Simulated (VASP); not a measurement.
# Ba2NCl (P1) in VASP: a series of runs

Ba2NCl is run at these levels: PBEsol; tasks: single point.

Program: VASP 6.6.1. These are calculated values, not measurements. Logs are shortened: lines on timing, memory, paths and dates and some standing lists are left out, and cuts for length are marked.

### Step 1. The cell of the first run

The typed cell holds 16 atoms: a = 8.319 Å, b = 8.319 Å, c = 9.074 Å, α = 62.72°, β = 62.72°, γ = 60.00°.

### Step 2. Single point, PBEsol

INCAR

```
SYSTEM = Ba2NCl
  PREC = Accurate
  ENCUT = 520
  EDIFF = 1E-6
  ISMEAR = -1
  SIGMA = 0.0689
  LREAL = Auto
  LASPH = .True.
  NELM = 100
  ALGO = Normal
  ISIF = 2
  LWAVE = .False.
  LCHARG = .False.
  GGA = PS
  NBANDS = 78
```

KPOINTS

```
Automatic mesh
0
Gamma
  2 2 2
  0.5 0.5 0.5
```

POSCAR

```
Ba2NCl
1.0
    4.1596299776     -7.2046904619      0.0000000000
   -4.1596299776     -7.2046904619      0.0000000000
    0.0000000000     -4.8031269746     -7.6985915752
Ba N Cl
8 4 4
Direct
    0.7253968569      0.7350768045      0.3145659795
    0.2304834124      0.7376573705      0.3005105515
    0.7350851242      0.2294002408      0.2936777432
    0.2398356654      0.2236469659      0.3030249075
    0.2770263758      0.2570517626      0.6884151404
    0.7652452069      0.2713507953      0.6995317192
    0.2693917978      0.7729762539      0.6941394342
    0.7655827172      0.7694244050      0.6850890775
   -0.0182949731      0.0430801977      0.4935670327
    0.5264134238      0.0081401611      0.4826010009
   -0.0163391318      0.4811870932      0.5139581651
    0.5050258138      0.5303379210      0.4845126493
    0.4695000120      0.5336453810     -0.0125054043
    0.0036823504      0.4987222966     -0.0005336041
    0.4931051547      0.0051401167      0.0149927424
    0.0072318326     -0.0215486120     -0.0077818130
```

Potentials or basis: VASP PAW PBE potentials, release 64 (Ba_sv, N, Cl).

Run with:

```
cat potpaw_PBE.64/Ba_sv/POTCAR potpaw_PBE.64/N/POTCAR potpaw_PBE.64/Cl/POTCAR > POTCAR
mpirun -np 1 vasp_std > vasp.out
```

OUTCAR:

```text
SYSTEM = Ba2NCl
   PREC = Accurate
   ENCUT = 520
   EDIFF = 1E-6
   ISMEAR = -1
   LREAL = Auto
   LASPH = .True.
   NELM = 100
   ISIF = 2
   GGA = PS

 ion  position               nearest neighbor table
   1  0.725  0.735  0.315-  12 2.60  10 2.71  11 2.81  15 3.32  16 3.34  14 3.45   8 3.67   7 3.76
                             6 3.82   4 4.05   3 4.07   2 4.16   2 4.17   3 4.26   4 4.27
   2  0.230  0.738  0.301-  12 2.81   9 3.05  11 3.08  13 3.28  15 3.29  16 3.35   8 3.83   7 3.88
                             5 3.91   4 4.09   3 4.11   1 4.16   1 4.17   3 4.21   4 4.23
   3  0.735  0.229  0.294-  10 2.63   9 2.75  12 3.01  14 3.35  16 3.43  13 3.55   8 3.84   5 3.84
                             6 3.98   1 4.07   4 4.11   2 4.11   2 4.21   4 4.21   1 4.26
   4  0.240  0.224  0.303-   9 2.70  10 2.86  11 2.87  15 3.17  14 3.37  13 3.41   5 3.79   7 3.79
                             6 3.93   1 4.05   2 4.09   3 4.11   3 4.21   2 4.23   1 4.27
   5  0.277  0.257  0.688-  10 2.79  11 2.87  12 3.07  16 3.42  15 3.44  14 3.45   4 3.79   3 3.84
                             2 3.91   7 4.04   8 4.06   6 4.15   6 4.17   8 4.26   7 4.28
   6  0.765  0.271  0.700-  11 2.62   9 2.66  12 2.91  16 3.33  15 3.39  13 3.41   1 3.82   4 3.93
                             3 3.98   8 4.09   7 4.15   5 4.15   5 4.17   7 4.17   8 4.24
   7  0.269  0.773  0.694-  12 2.77   9 2.99  10 3.01  13 3.12  16 3.18  14 3.38   1 3.76   4 3.79
                             2 3.88   5 4.04   8 4.08   6 4.15   6 4.17   8 4.24   5 4.28
   8  0.766  0.769  0.685-  10 2.71  11 2.82   9 3.01  13 3.34  14 3.46  15 3.56   1 3.67   2 3.83
                             3 3.84   5 4.06   7 4.08   6 4.09   6 4.24   7 4.24   5 4.26
   9  0.982  0.043  0.494-   6 2.66   4 2.70   3 2.75   7 2.99   8 3.01   2 3.05
  10  0.526  0.008  0.483-   3 2.63   1 2.71   8 2.71   5 2.79   4 2.86   7 3.01
  11  0.984  0.481  0.514-   6 2.62   1 2.81   8 2.82   5 2.87   4 2.87   2 3.08
  12  0.505  0.530  0.485-   1 2.60   7 2.77   2 2.81   6 2.91   3 3.01   5 3.07
  13  0.470  0.534  0.987-   7 3.12   2 3.28   8 3.34   6 3.41   4 3.41   3 3.55
  14  0.004  0.499  0.999-   3 3.35   4 3.37   7 3.38   5 3.45   1 3.45   8 3.46
  15  0.493  0.005  0.015-   4 3.17   2 3.29   1 3.32   6 3.39   5 3.44   8 3.56
  16  0.007  0.978  0.992-   7 3.18   6 3.33   1 3.34   2 3.35   5 3.42   3 3.43

  LATTYP: Found a trigonal (rhomboedric) cell.
 ALAT       =     9.0740476622
 COS(alpha) =     0.5797213948

  Lattice vectors:

 A1 = (  -4.1596299776,   2.4015634873,  -7.6985915752)
 A2 = (   4.1596299776,   2.4015634873,  -7.6985915752)
 A3 = (   0.0000000000,  -4.8031269746,  -7.6985915752)

Analysis of symmetry for initial positions (statically):
=====================================================================
 Subroutine PRICEL returns:
 Original cell was already a primitive cell.

 Routine SETGRP: Setting up the symmetry group for a
 trigonal (rhombohedral) supercell.

 Subroutine GETGRP returns: Found  1 space group operations
[... 146 lines left out ...]
   EFERMI =   0.00;   METHOD = LEGACY
   ISMEAR =    -1;   SIGMA  =   0.07  broadening in eV -4-tet -1-fermi 0-gaus
   EFERMI_NEDOS =   21; number of points for ismear=-14 and -15
   IALGO  =     38    algorithm
   IMIX   =      4    mixing-type and parameters
     AMIX     =   0.40;   BMIX     =  1.00
     AMIX_MAG =   1.60;   BMIX_MAG =  1.00
  volume/ion in A,a.u.               =      28.84       194.62
  Fermi-wavevector in a.u.,A,eV,Ry     =   1.067680  2.017622 15.509829  1.139940
  Thomas-Fermi vector in A             =   2.203304
   LORBIT       =      0    0 simple, 1 ext, 2 COOP (PROOUT), +10 PAW based schemes
   GGA     = PS    functional components
   LHFCALC =     F    Hartree Fock is set to
   AEXX    =    0.0000 exact exchange contribution
   IVDW    =     0    specifies the selected vdW correction
   LEPSILON=     F    determine dielectric tensor
   LRPA    =     F    only Hartree local field effects (RPA)
 non-spin polarized calculation
  energy-cutoff  :      520.00
  volume of cell :      461.44
 maximum number of plane-waves:     12441
 NGX is ok and might be reduce to    64
   NGX = 31   NGY = 31   NGZ = 33

 number of electron     127.9999997 magnetization

 Free energy of the ion-electron system (eV)
  ---------------------------------------------------
  ext. energy  EPLUGINS =         0.00000000
  ---------------------------------------------------
  free energy    TOTEN  =       -80.44008949 eV

  energy without entropy =      -80.43999927  energy(sigma->0) =      -80.44004438

 E-fermi :   3.0662     XC(G=0):  -8.9135

 val. band max:        2.3206146466   @ k =  -0.2500   0.0000   0.0000
 cond. band min:       3.6937826126   @ k =  -0.2500   0.0000   0.0000
 fundamental gap:      1.3731679660
 Fermi energy:         3.0662312197

 k-point     1 :       0.2500    0.2500    0.2500
  band No.  band energies     occupation
      1     -24.9708      2.00000
      2     -24.8771      2.00000
      3     -24.7782      2.00000
      4     -24.6774      2.00000
      5     -24.4431      2.00000
      6     -24.4140      2.00000
[... 937 lines left out ...]
     75       5.9480      0.00000
     76       6.0764      0.00000
 [bands above 76 left out]

------------------------ aborting loop because EDIFF is reached ----------------------------------------

  FORCE on cell =-STRESS in cart. coord.  units (eV):
  Direction    XX          YY          ZZ          XY          YZ          ZX
  --------------------------------------------------------------------------------------
  -------------------------------------------------------------------------------------
  Total       -5.8221910     -4.6936915     -5.4530305      0.3475153     -0.4185580      0.3419742
  in kB      -20.2155576    -16.2972310    -18.9337747      1.2066276     -1.4532988      1.1873880
  external PRESSURE =     -18.4821878 kB  Pullay stress =       0.0000000 kB

 VOLUME and BASIS-vectors are now :
 -----------------------------------------------------------------------------
  energy-cutoff  :      520.00
  volume of cell :      461.44
      direct lattice vectors                 reciprocal lattice vectors
     4.159629978 -7.204690462  0.000000000     0.120202999 -0.069399234  0.043297963
    -4.159629978 -7.204690462  0.000000000    -0.120202999 -0.069399234  0.043297963
     0.000000000 -4.803126975 -7.698591575     0.000000000  0.000000000 -0.129893889

 POSITION                                       TOTAL-FORCE (eV/Angst)
 -----------------------------------------------------------------------------------
     -0.04027    -12.03316     -2.42171         0.565456      0.236328      0.566971
     -2.10966     -8.41855     -2.31351         0.221434     -0.100192     -0.221594
      2.10346     -8.35939     -2.26090        -0.088141     -0.682025     -0.044859
      0.06734     -4.79472     -2.33286        -0.658616      0.133076     -0.128663
      0.08309     -7.15441     -5.29983        -0.303263     -0.172601      0.055567
      2.05442    -10.82829     -5.38541         0.048070      0.254997      0.343153
[... 8 lines left out ...]
      2.02975     -3.66171     -0.11542         0.057877      0.220989      0.219526
     -4.03991    -11.86729     -7.63868        -0.224393     -0.306459     -0.066855
 -----------------------------------------------------------------------------------
    total drift:                               -0.000231     -0.000057      0.000145

  FREE ENERGIE OF THE ION-ELECTRON SYSTEM (eV)
  ---------------------------------------------------
  free  energy   TOTEN  =       -80.4400894857 eV

  energy  without entropy=      -80.4399992690  energy(sigma->0) =      -80.44004438
```

OSZICAR:

```text
N       E                     dE             d eps       ncg     rms          rms(c)
DAV:   1     0.978514761240E+03    0.97851E+03   -0.57557E+04  1872   0.145E+03
DAV:   2    -0.588264494084E+01   -0.98440E+03   -0.94624E+03  2616   0.291E+02
DAV:   3    -0.970867138545E+02   -0.91204E+02   -0.90346E+02  2248   0.911E+01
DAV:   4    -0.100485222057E+03   -0.33985E+01   -0.33887E+01  2728   0.167E+01
DAV:   5    -0.100579819990E+03   -0.94598E-01   -0.94555E-01  2552   0.267E+00    0.231E+01
DAV:   6    -0.827810896220E+02    0.17799E+02   -0.14341E+02  2396   0.308E+01    0.158E+01
DAV:   7    -0.811736610230E+02    0.16074E+01   -0.17389E+01  2240   0.109E+01    0.709E+00
DAV:   8    -0.805705847257E+02    0.60308E+00   -0.33600E+00  2208   0.508E+00    0.251E+00
DAV:   9    -0.804324958298E+02    0.13809E+00   -0.52805E-01  2616   0.227E+00    0.144E+00
DAV:  10    -0.804364556070E+02   -0.39598E-02   -0.71748E-02  2336   0.796E-01    0.734E-01
DAV:  11    -0.804391210053E+02   -0.26654E-02   -0.21367E-02  2448   0.494E-01    0.237E-01
DAV:  12    -0.804397935345E+02   -0.67253E-03   -0.56637E-03  2824   0.204E-01    0.102E-01
DAV:  13    -0.804399971380E+02   -0.20360E-03   -0.90869E-04  2304   0.989E-02    0.558E-02
DAV:  14    -0.804400696183E+02   -0.72480E-04   -0.30210E-04  2328   0.547E-02    0.309E-02
DAV:  15    -0.804400838514E+02   -0.14233E-04   -0.68958E-05  2464   0.234E-02    0.152E-02
DAV:  16    -0.804400889842E+02   -0.51328E-05   -0.14299E-05  2160   0.119E-02    0.819E-03
DAV:  17    -0.804400894857E+02   -0.50150E-06   -0.56718E-06  1976   0.705E-03
   1 F= -.80440089E+02 E0= -.80440044E+02  d E =-.902167E-04
```

Wall time 9.9 min (1 thread of Intel Xeon 6975P-C (Granite Rapids), shared host); peak memory 0.76 GiB.

What came out:

```yaml
Free_energy: -80.4401 eV
Pressure: -1.8 GPa
Largest_force: 0.916 eV/Å
Band_gap_on_the_k_mesh: 1.37 eV
```

Forces on the atoms (eV/Å):
```
Ba   0.565  0.236  0.567
Ba   0.221 -0.100 -0.222
Ba  -0.088 -0.682 -0.045
Ba  -0.659  0.133 -0.129
Ba  -0.303 -0.173  0.056
Ba   0.048  0.255  0.343
Ba  -0.030  0.470  0.276
Ba   0.146 -0.338 -0.227
N    0.710  0.443  0.108
N   -0.318  0.206 -0.616
N    0.134 -0.903  0.027
N   -0.510  0.704 -0.288
Cl   0.228 -0.190 -0.192
Cl   0.022  0.025  0.189
Cl   0.058  0.221  0.220
Cl  -0.224 -0.306 -0.067
```

Caveat: the atoms stand as in a frame of molecular dynamics; the PAW data sets were made with another functional, which shifts forces and pressure a little; spin-orbit coupling is left out, which moves the levels of the heavy elements; a shifted mesh leaves out Γ, where band edges can lie.

(Continued in part 2 of 2.)
